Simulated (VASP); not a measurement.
**VASP 6.6.1, PBE single-point calculation, TlF (strained database structure)**

INCAR

```
LCHARG = .TRUE.
PREC = Accurate
LWAVE = .FALSE.
ENCUT = 520
NBANDS = 17
LELF = .TRUE.
GGA = PE
IBRION = -1
LREAL = .FALSE.
NSW = 0
ISMEAR = -1
SIGMA = 0.02
EDIFF = 1E-7
ISIF = 2
NELM = 120
LASPH = .TRUE.
```

KPOINTS

```
KPOINTS created by Atomic Simulation Environment
0
Gamma
8 8 8
0 0 0
```

KPOINTS_OPT

```
special points
7
Reciprocal
0.0000000000 0.0000000000 0.0000000000 1
0.5000000000 0.0000000000 0.5000000000 1
0.6250000000 0.2500000000 0.6250000000 1
0.3750000000 0.3750000000 0.7500000000 1
0.5000000000 0.5000000000 0.5000000000 1
0.5000000000 0.2500000000 0.7500000000 1
0.0000000000 0.5000000000 0.0000000000 1
```

POSCAR

```
Tl F
 1.0000000000000000
     0.0272879304000000    2.7563566042000001    2.7563566042000001
     2.7563566042000001    0.0272879304000000    2.7563566042000001
     2.7836445346000001    2.7836445346000001    0.0000000000000000
 Tl  F
   1   1
Cartesian
  0.0000000000000000  0.0000000000000000  0.0000000000000000
  2.7836445346000001  2.7836445346000001  2.7563566042000001
```

VASP ran with the recommended PBE PAW datasets (20 valence electrons in the cell).

Command

```
mpirun -np 1 vasp_std
```

OSZICAR

```
N       E                     dE             d eps       ncg     rms          rms(c)
DAV:   1     0.986453147190E+02    0.98645E+02   -0.11093E+04  3398   0.109E+03
DAV:   2    -0.593316812170E+01   -0.10458E+03   -0.10152E+03  3715   0.261E+02
DAV:   3    -0.866154979492E+01   -0.27284E+01   -0.27228E+01  3977   0.392E+01
DAV:   4    -0.867417732407E+01   -0.12628E-01   -0.12627E-01  4096   0.293E+00
DAV:   5    -0.867428651861E+01   -0.10919E-03   -0.10919E-03  4032   0.269E-01    0.624E+00
DAV:   6    -0.746024502929E+01    0.12140E+01   -0.46822E+00  3316   0.187E+01    0.323E+00
DAV:   7    -0.743287134164E+01    0.27374E-01   -0.30902E-01  3444   0.359E+00    0.160E+00
DAV:   8    -0.741398999901E+01    0.18881E-01   -0.71041E-02  3417   0.230E+00    0.341E-01
DAV:   9    -0.741342302382E+01    0.56698E-03   -0.61644E-03  3911   0.477E-01    0.992E-02
DAV:  10    -0.741399577989E+01   -0.57276E-03   -0.97440E-04  3315   0.239E-01    0.466E-02
DAV:  11    -0.741391957640E+01    0.76203E-04   -0.15378E-04  3786   0.835E-02    0.166E-02
DAV:  12    -0.741391362445E+01    0.59519E-05   -0.36310E-05  3492   0.428E-02    0.350E-03
DAV:  13    -0.741391477700E+01   -0.11525E-05   -0.51959E-06  3586   0.124E-02    0.275E-03
DAV:  14    -0.741391449962E+01    0.27738E-06   -0.76690E-07  3986   0.638E-03    0.545E-04
DAV:  15    -0.741391446403E+01    0.35587E-07   -0.63183E-08  2385   0.146E-03
   1 F= -.74139145E+01 E0= -.74139145E+01  d E =-.101346E-11
       N       E                     dE             ncg
DAV:   1     0.292425162088E+04   -0.44812E+04      238
DAV:   2     0.220362868660E+04   -0.72062E+03      285
DAV:   3     0.218619270763E+04   -0.17436E+02      281
DAV:   4     0.218611482405E+04   -0.77884E-01      296
DAV:   5     0.218611408172E+04   -0.74233E-03      302
DAV:   6     0.218611406928E+04   -0.12441E-04      273
DAV:   7     0.218611406901E+04   -0.26830E-06      316
DAV:   8     0.218611406901E+04   -0.62687E-08      205
```

From OUTCAR

```
k-points           NKPTS =     95   k-points in BZ     NKDIM =     95   number of bands    NBANDS=     17

   NELECT =      20.0000    total number of electrons

   dimension x,y,z NGX =    30 NGY =   30 NGZ =   30
   dimension x,y,z NGXF=    60 NGYF=   60 NGZF=   60

  energy-cutoff  :      520.00
  volume of cell :       41.88
      direct lattice vectors                 reciprocal lattice vectors
     0.027287930  2.756356604  2.756356604    -0.183212685  0.183212685  0.181398880
     2.756356604  0.027287930  2.756356604     0.183212685 -0.183212685  0.181398880
     2.783644535  2.783644535  0.000000000     0.179620635  0.179620635 -0.181398880

 k-points in reciprocal lattice and weights: KPOINTS created by Atomic Simulation Env
   0.00000000  0.00000000  0.00000000       0.002
   0.12500000  0.00000000  0.00000000       0.008
   0.25000000  0.00000000  0.00000000       0.008
   0.37500000  0.00000000  0.00000000       0.008
   0.50000000  0.00000000  0.00000000       0.004
   0.12500000  0.12500000  0.00000000       0.004
   0.25000000  0.12500000  0.00000000       0.008
   0.37500000  0.12500000  0.00000000       0.008
   ...

 E-fermi :   3.2044

 k-point     1 :       0.0000    0.0000    0.0000
  band No.  band energies     occupation
      1     -18.4908      2.00000
      2      -6.8009      2.00000
      3      -6.7999      2.00000
      4      -6.7944      2.00000
      5      -6.6686      2.00000
      6      -6.6676      2.00000
      7      -2.2872      2.00000
      8       0.0099      2.00000
      9       0.0318      2.00000
     10       0.0550      2.00000
     11      12.6994      0.00000
     12      12.7727      0.00000
     13      12.8778      0.00000
     14      15.0320      0.00000
     15      15.9699      0.00000
     16      16.1401      0.00000
     17      16.3320      0.00000

 k-point     2 :       0.1250    0.0000    0.0000
  band No.  band energies     occupation
      1     -18.4791      2.00000
      2      -6.8004      2.00000
      3      -6.7876      2.00000
      4      -6.7812      2.00000
      5      -6.6819      2.00000
      6      -6.6818      2.00000
      7      -2.3648      2.00000
      8       0.0527      2.00000
      9       0.0789      2.00000
     10       0.3338      2.00000
     11      10.9341      0.00000
     12      12.1615      0.00000
     13      12.2575      0.00000
     14      14.4058      0.00000
     15      16.4410      0.00000
     16      16.6683      0.00000
     17      17.6582      0.00000

 k-point     3 :       0.2500    0.0000    0.0000
  band No.  band energies     occupation
      1     -18.4504      2.00000
      2      -6.8182      2.00000
      3      -6.7917      2.00000
      4      -6.7770      2.00000
      5      -6.6781      2.00000
      6      -6.6760      2.00000
      7      -2.4655      2.00000
      8       0.1576      2.00000
      9       0.1763      2.00000
     10       1.0503      2.00000
     11       8.1721      0.00000
     12      11.1927      0.00000
     13      11.2716      0.00000
     14      14.1433      0.00000
     15      17.2837      0.00000
     16      17.5143      0.00000
     17      18.5820      0.00000

 k-point     4 :       0.3750    0.0000    0.0000
  band No.  band energies     occupation
      1     -18.4217      2.00000
      2      -6.8469      2.00000
      3      -6.8321      2.00000
      4      -6.8148      2.00000
      5      -6.6318      2.00000
      6      -6.6301      2.00000
      7      -2.4791      2.00000
      8       0.2650      2.00000
      9       0.2758      2.00000
     10       2.0146      2.00000
     11       5.8740      0.00000
     12      10.4330      0.00000
     13      10.4998      0.00000
     14      14.2007      0.00000
     15      17.9530      0.00000
     16      18.1036      0.00000
     17      18.2276      0.00000

 k-point     5 :       0.5000    0.0000    0.0000
  band No.  band energies     occupation
      1     -18.4097      2.00000
      2      -6.8618      2.00000
      3      -6.8517      2.00000
      4      -6.8333      2.00000
      5      -6.6102      2.00000
      6      -6.6068      2.00000
      7      -2.4639      2.00000
      8       0.3104      2.00000
      9       0.3178      2.00000
     10       2.7601      2.00000
     11       4.6649      0.00000
     12      10.1527      0.00000
     13      10.2153      0.00000
     14      14.3046      0.00000
     15      17.7647      0.00000
     16      18.1991      0.00000
     17      18.4161      0.00000

 k-point     6 :       0.1250    0.1250    0.0000
  band No.  band energies     occupation
      1     -18.4763      2.00000
      2      -6.8169      2.00000
      3      -6.7725      2.00000
      4      -6.7677      2.00000
      5      -6.7111      2.00000
      6      -6.6560      2.00000
      7      -2.3611      2.00000
      8      -0.0276      2.00000
      9       0.0210      2.00000
     10       0.5286      2.00000
     11      10.8123      0.00000
     12      11.7898      0.00000
     13      12.0061      0.00000
     14      13.7926      0.00000
     15      17.4299      0.00000
     16      17.7528      0.00000
     17      17.9525      0.00000

 k-point     7 :       0.2500    0.1250    0.0000
  band No.  band energies     occupation
      1     -18.4548      2.00000
      2      -6.8240      2.00000
      3      -6.7663      2.00000
      4      -6.7533      2.00000
      5      -6.7189      2.00000
      6      -6.6446      2.00000
      7      -2.3900      2.00000
      8      -0.0163      2.00000
      9       0.0649      2.00000
     10       1.0469      2.00000
     11       8.8264      0.00000
     12      10.8592      0.00000
     13      11.0621      0.00000
     14      14.1046      0.00000
     15      17.3964      0.00000
     16      18.4927      0.00000
     17      19.2610      0.00000

 k-point     8 :       0.3750    0.1250    0.0000
  band No.  band energies     occupation
      1     -18.4277      2.00000
      2      -6.8282      2.00000
      3      -6.8001      2.00000
      4      -6.7786      2.00000
      5      -6.6749      2.00000
      6      -6.6157      2.00000
      7      -2.3743      2.00000
      8       0.0818      2.00000
      9       0.1398      2.00000
     10       1.7567      2.00000
     11       6.6903      0.00000
     12       9.8901      0.00000
     13      10.4132      0.00000
     14      14.7067      0.00000
     15      17.2518      0.00000
     16      18.8555      0.00000
     17      19.1997      0.00000

 k-point     9 :       0.5000    0.1250    0.0000
  band No.  band energies     occupation
      1     -18.4108      2.00000
      2      -6.8374      2.00000
      3      -6.8144      2.00000
      4      -6.8141      2.00000
      5      -6.6283      2.00000
      6      -6.6058      2.00000
      7      -2.3321      2.00000
      8       0.1197      2.00000
      9       0.2121      2.00000
     10       2.4922      2.00000
     11       5.2258      0.00000
     12       9.3890      0.00000
     13      10.0997      0.00000
     14      15.1773      0.00000
     15      16.8900      0.00000
     16      18.5522      0.00000
     17      19.5716      0.00000

 k-point    10 :      -0.3750    0.1250    0.0000
  band No.  band energies     occupation
      1     -18.4138      2.00000
      2      -6.8322      2.00000
      3      -6.8222      2.00000
      4      -6.8054      2.00000
      5      -6.6391      2.00000
      6      -6.6076      2.00000
      7      -2.3426      2.00000
      8       0.0194      2.00000
      9       0.2963      2.00000
     10       2.3689      2.00000
     11       5.4888      0.00000
     12       9.3773      0.00000
     13      10.2600      0.00000
     14      15.3911      0.00000
     15      16.8521      0.00000
     16      17.8588      0.00000
     17      20.0225      0.00000

 k-point    11 :      -0.2500    0.1250    0.0000
  band No.  band energies     occupation
      1     -18.4349      2.00000
      2      -6.8148      2.00000
      3      -6.7922      2.00000
      4      -6.7839      2.00000
      5      -6.7013      2.00000
      6      -6.6229      2.00000
      7      -2.3936      2.00000
      8      -0.0632      2.00000
      9       0.2821      2.00000
     10       1.5583      2.00000
     11       7.2553      0.00000
     12       9.8391      0.00000
     13      10.8863      0.00000
     14      15.2519      0.00000
     15      16.9942      0.00000
     16      17.1666      0.00000
     17      19.7421      0.00000

 ...

  Total        0.8927900      0.8927900      0.8913809     -0.0212294      0.0000000      0.0000000
  in kB       34.1559428     34.1559428     34.1020337     -0.8121855      0.0000000      0.0000000
  external PRESSURE =      34.1379731 kB  Pullay stress =       0.0000000 kB

 POSITION                                       TOTAL-FORCE (eV/Angst)
 -----------------------------------------------------------------------------------
      0.00000      0.00000      0.00000         0.000000     -0.000000      0.000000
      2.78364      2.78364      2.75636        -0.000000      0.000000     -0.000000
 -----------------------------------------------------------------------------------
    total drift:                                0.000000      0.000000      0.000000

  FREE ENERGIE OF THE ION-ELECTRON SYSTEM (eV)
  ---------------------------------------------------
  free  energy   TOTEN  =        -7.4139144640 eV

  energy  without entropy=       -7.4139144640  energy(sigma->0) =       -7.41391446
```

The gap between bands v and c is 1.90 eV. The least direct gap is 1.90 eV and the pressure is 3.4 GPa.

Band v is the last that the valence electrons fill when counted band by band, and c is the next.

The run took about 69 s on one core of a shared host (Intel Xeon Platinum 8488C) and held 0.25 GiB at most.
